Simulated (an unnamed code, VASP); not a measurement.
# Cross-check of ZrO2 between VASP and the unnamed code, part 2 of 3

Wanted: the spread between two codes on one cell, functional and k mesh. The cell is taken from a series of runs on this material, whose earlier steps may have relaxed, scaled, displaced or heated it; both programs get it as it stands.

VASP 6.6.1 and the unnamed code.

So far: The structure; VASP: zone-centre phonons, PBE.

### Step 2. VASP: zone-centre phonons, PBE (continued)

Level of this step: PBE; plane waves and PAW (O, Zr_sv) (VASP).

From OUTCAR (step 2):

```text
ion  position               nearest neighbor table
   1  0.000  0.500  0.202-   5 2.07   5 2.07   6 2.36   6 2.36
   2  0.000  0.500  0.702-   6 2.07   6 2.07   5 2.36   5 2.36
   3  0.500  0.000  0.298-   6 2.07   6 2.07   5 2.36   5 2.36
   4  0.500  0.000  0.798-   5 2.07   5 2.07   6 2.36   6 2.36
   5  0.000  0.000  0.000-   1 2.07   4 2.07   1 2.07   4 2.07   3 2.36   2 2.36   3 2.36   2 2.36
                             6 3.62   6 3.62   6 3.62   6 3.62   6 3.62   6 3.62   6 3.62   6 3.62
   6  0.500  0.500  0.500-   2 2.07   3 2.07   3 2.07   2 2.07   1 2.36   4 2.36   1 2.36   4 2.36
                             5 3.62   5 3.62   5 3.62   5 3.62   5 3.62   5 3.62   5 3.62   5 3.62

  LATTYP: Found a simple tetragonal cell.
 ALAT       =     3.5845385751
 C/A-ratio  =     1.4439705282

 Subroutine GETGRP returns: Found 16 space group operations
 (whereof  8 operations were pure point group operations)

The static configuration has the point symmetry D_2d.
 The point group associated with its full space group is D_4h.

 Found     60 irreducible k-points:

   k-points           NKPTS =     60   k-points in BZ     NKDIM =     60   number of bands    NBANDS=     30

   dimension x,y,z NGX =    30 NGY =   30 NGZ =   42
   dimension x,y,z NGXF=    60 NGYF=   60 NGZF=   84

   ENCUT  =  600.0 eV  44.10 Ry    6.64 a.u.   7.16  7.16 10.34*2*pi/ulx,y,z

   NELECT =      48.0000    total number of electrons

 k-points in reciprocal lattice and weights: Automatic mesh
   0.00000000  0.00000000  0.00000000       0.003
   0.12500000  0.00000000  0.00000000       0.010
   0.25000000  0.00000000  0.00000000       0.010
   0.37500000  0.00000000  0.00000000       0.010
   0.50000000  0.00000000  0.00000000       0.005
   0.12500000  0.12500000  0.00000000       0.010
   0.25000000  0.12500000  0.00000000       0.021
   0.37500000  0.12500000  0.00000000       0.021
   0.50000000  0.12500000  0.00000000       0.010
[...]
0.50000000  0.37500000  0.50000000       0.010
   0.50000000  0.50000000  0.50000000       0.003

 average (electrostatic) potential at core
       1 -66.7965       2 -66.7965       3 -66.7965       4 -66.7965       5 -75.7943
       6 -75.7943

 Eigenvectors and eigenvalues of the dynamical matrix
 ----------------------------------------------------

   1 f  =   19.507438 THz   122.568847 2PiTHz  650.698084 cm-1    80.676244 meV
             X         Y         Z           dx          dy          dz
      0.000000  1.792269  1.045135    -0.000000   -0.000000    0.500000
      0.000000  1.792269  3.633119     0.000000    0.000000   -0.500000
      1.792269  0.000000  1.542849     0.000000    0.000000    0.500000
      1.792269  0.000000  4.130833    -0.000000   -0.000000   -0.500000
      0.000000  0.000000  0.000000     0.000000    0.000000   -0.000000
      1.792269  1.792269  2.587984    -0.000000   -0.000000   -0.000000

   2 f  =   19.411122 THz   121.963675 2PiTHz  647.485324 cm-1    80.277913 meV
             X         Y         Z           dx          dy          dz
      0.000000  1.792269  1.045135     0.015229    0.586666    0.000000
      0.000000  1.792269  3.633119    -0.381962   -0.023390   -0.000000
      1.792269  0.000000  1.542849    -0.015229   -0.586666    0.000000
      1.792269  0.000000  4.130833     0.381962    0.023390   -0.000000
      0.000000  0.000000  0.000000    -0.052189   -0.080158    0.000000
      1.792269  1.792269  2.587984     0.052189    0.080158   -0.000000

   3 f  =   19.411122 THz   121.963675 2PiTHz  647.485324 cm-1    80.277913 meV
             X         Y         Z           dx          dy          dz
      0.000000  1.792269  1.045135     0.023390   -0.381962   -0.000000
      0.000000  1.792269  3.633119    -0.586666    0.015229    0.000000
      1.792269  0.000000  1.542849    -0.023390    0.381962   -0.000000
      1.792269  0.000000  4.130833     0.586666   -0.015229    0.000000
      0.000000  0.000000  0.000000    -0.080158    0.052189   -0.000000
      1.792269  1.792269  2.587984     0.080158   -0.052189   -0.000000

   4 f  =   17.809478 THz   111.900254 2PiTHz  594.060258 cm-1    73.654052 meV
             X         Y         Z           dx          dy          dz
      0.000000  1.792269  1.045135    -0.000000   -0.000000   -0.478393
      0.000000  1.792269  3.633119    -0.000000    0.000000    0.478393
      1.792269  0.000000  1.542849     0.000000    0.000000    0.478393
      1.792269  0.000000  4.130833     0.000000   -0.000000   -0.478393
      0.000000  0.000000  0.000000    -0.000000    0.000000    0.205623
      1.792269  1.792269  2.587984    -0.000000    0.000000   -0.205623

   5 f  =   13.421577 THz    84.330256 2PiTHz  447.695624 cm-1    55.507158 meV
             X         Y         Z           dx          dy          dz
      0.000000  1.792269  1.045135     0.686510    0.007969    0.000000
      0.000000  1.792269  3.633119     0.035767    0.152963   -0.000000
      1.792269  0.000000  1.542849    -0.686510   -0.007969    0.000000
      1.792269  0.000000  4.130833    -0.035767   -0.152963    0.000000
      0.000000  0.000000  0.000000    -0.061446    0.013691    0.000000
      1.792269  1.792269  2.587984     0.061446   -0.013691   -0.000000

   6 f  =   13.421577 THz    84.330256 2PiTHz  447.695624 cm-1    55.507158 meV
             X         Y         Z           dx          dy          dz
      0.000000  1.792269  1.045135     0.152963   -0.035767   -0.000000
      0.000000  1.792269  3.633119     0.007969   -0.686510    0.000000
      1.792269  0.000000  1.542849    -0.152963    0.035767   -0.000000
      1.792269  0.000000  4.130833    -0.007969    0.686510   -0.000000
      0.000000  0.000000  0.000000    -0.013691   -0.061446   -0.000000
      1.792269  1.792269  2.587984     0.013691    0.061446    0.000000

   7 f  =   13.306534 THz    83.607421 2PiTHz  443.858209 cm-1    55.031379 meV
             X         Y         Z           dx          dy          dz
      0.000000  1.792269  1.045135    -0.040151    0.559916    0.000000
      0.000000  1.792269  3.633119     0.347776   -0.064643   -0.000000
      1.792269  0.000000  1.542849    -0.040151    0.559916    0.000000
      1.792269  0.000000  4.130833     0.347776   -0.064643   -0.000000
      0.000000  0.000000  0.000000    -0.128977   -0.207652   -0.000000
      1.792269  1.792269  2.587984    -0.128977   -0.207652    0.000000

   8 f  =   13.306534 THz    83.607421 2PiTHz  443.858209 cm-1    55.031379 meV
             X         Y         Z           dx          dy          dz
      0.000000  1.792269  1.045135    -0.064643   -0.347776    0.000000
      0.000000  1.792269  3.633119     0.559916    0.040151   -0.000000
      1.792269  0.000000  1.542849    -0.064643   -0.347776   -0.000000
      1.792269  0.000000  4.130833     0.559916    0.040151   -0.000000
      0.000000  0.000000  0.000000    -0.207652    0.128977   -0.000000
      1.792269  1.792269  2.587984    -0.207652    0.128977    0.000000

   9 f  =   10.062154 THz    63.222379 2PiTHz  335.637333 cm-1    41.613707 meV
             X         Y         Z           dx          dy          dz
      0.000000  1.792269  1.045135     0.000000    0.000000   -0.430092
      0.000000  1.792269  3.633119    -0.000000   -0.000000   -0.430092
      1.792269  0.000000  1.542849    -0.000000    0.000000   -0.430092
      1.792269  0.000000  4.130833    -0.000000   -0.000000   -0.430092
      0.000000  0.000000  0.000000     0.000000   -0.000000    0.360613
      1.792269  1.792269  2.587984    -0.000000    0.000000    0.360613

  10 f  =    9.337539 THz    58.669487 2PiTHz  311.466769 cm-1    38.616940 meV
             X         Y         Z           dx          dy          dz
      0.000000  1.792269  1.045135    -0.000000   -0.000000    0.145398
      0.000000  1.792269  3.633119     0.000000   -0.000000   -0.145398
      1.792269  0.000000  1.542849     0.000000   -0.000000   -0.145398
      1.792269  0.000000  4.130833     0.000000    0.000000    0.145398
      0.000000  0.000000  0.000000    -0.000000    0.000000    0.676549
      1.792269  1.792269  2.587984     0.000000   -0.000000   -0.676549

  11 f  =    8.500869 THz    53.412535 2PiTHz  283.558467 cm-1    35.156753 meV
             X         Y         Z           dx          dy          dz
      0.000000  1.792269  1.045135     0.000000    0.000000   -0.500000
      0.000000  1.792269  3.633119     0.000000    0.000000   -0.500000
      1.792269  0.000000  1.542849    -0.000000    0.000000    0.500000
      1.792269  0.000000  4.130833    -0.000000    0.000000    0.500000
      0.000000  0.000000  0.000000    -0.000000    0.000000    0.000000
      1.792269  1.792269  2.587984    -0.000000    0.000000   -0.000000

  12 f  =    4.189132 THz    26.321093 2PiTHz  139.734403 cm-1    17.324850 meV
             X         Y         Z           dx          dy          dz
      0.000000  1.792269  1.045135     0.038152    0.076320    0.000000
      0.000000  1.792269  3.633119    -0.052541   -0.055419   -0.000000
      1.792269  0.000000  1.542849    -0.038152   -0.076320   -0.000000
      1.792269  0.000000  4.130833     0.052541    0.055419   -0.000000
      0.000000  0.000000  0.000000     0.395669    0.574747   -0.000000
      1.792269  1.792269  2.587984    -0.395669   -0.574747   -0.000000

  13 f  =    4.189132 THz    26.321093 2PiTHz  139.734403 cm-1    17.324850 meV
             X         Y         Z           dx          dy          dz
      0.000000  1.792269  1.045135    -0.055419    0.052541    0.000000
      0.000000  1.792269  3.633119     0.076320   -0.038152    0.000000
      1.792269  0.000000  1.542849     0.055419   -0.052541    0.000000
      1.792269  0.000000  4.130833    -0.076320    0.038152    0.000000
      0.000000  0.000000  0.000000    -0.574747    0.395669    0.000000
      1.792269  1.792269  2.587984     0.574747   -0.395669    0.000000
    [... 43 further lines ...]
      0.000000  0.000000  0.000000    -0.506975    0.334799    0.000000
      1.792269  1.792269  2.587984    -0.506975    0.334799    0.000000

 MACROSCOPIC STATIC DIELECTRIC TENSOR IONIC CONTRIBUTION
 ------------------------------------------------------
          55.122385    -0.000000     0.000000
          -0.000000    55.122385     0.000000
           0.000000     0.000000    13.751267
 ------------------------------------------------------

 ELASTIC MODULI CONTR FROM IONIC RELAXATION (kBar)
 Direction    XX          YY          ZZ          XY          YZ          ZX
 --------------------------------------------------------------------------------
 XX        -751.9491    253.6111   -563.1355      0.0000      0.0000     -0.0000
 YY         253.6111   -751.9491   -563.1355      0.0000     -0.0000     -0.0000
 ZZ        -563.1355   -563.1355  -1272.7170      0.0000      0.0000     -0.0000
 XY           0.0000      0.0000      0.0000      0.0000      0.0000      0.0000
 YZ           0.0000     -0.0000      0.0000      0.0000   -663.0702      0.0000
 ZX          -0.0000     -0.0000     -0.0000      0.0000      0.0000   -668.7764
 --------------------------------------------------------------------------------

 PIEZOELECTRIC TENSOR IONIC CONTR  for field in x, y, z        (C/m^2)
          XX          YY          ZZ          XY          YZ          ZX
  --------------------------------------------------------------------------------
  x     0.00000     0.00000     0.00000     0.00000     0.00000     0.00000
  y     0.00000     0.00000     0.00000     0.00000     0.00000    -0.00000
  z    -0.00000     0.00000    -0.00000     0.00000    -0.00000     0.00000
```

[end of part 2 of 3]

[Lines on the potential files, build, host, timing and source positions are cut from VASP's logs without a mark.]

[Logs are printed without paths, hosts, clocks, repeated set-up lines and the standing remarks that a program may print on its own settings, such as how far it seeks lower states.]

[Hosts, paths, dates, database ids (printed as entryN), source tags and the programs' standing remarks are cut or masked in the printed files.]

[VASP runs that did not converge can be left out without a line of their own.]
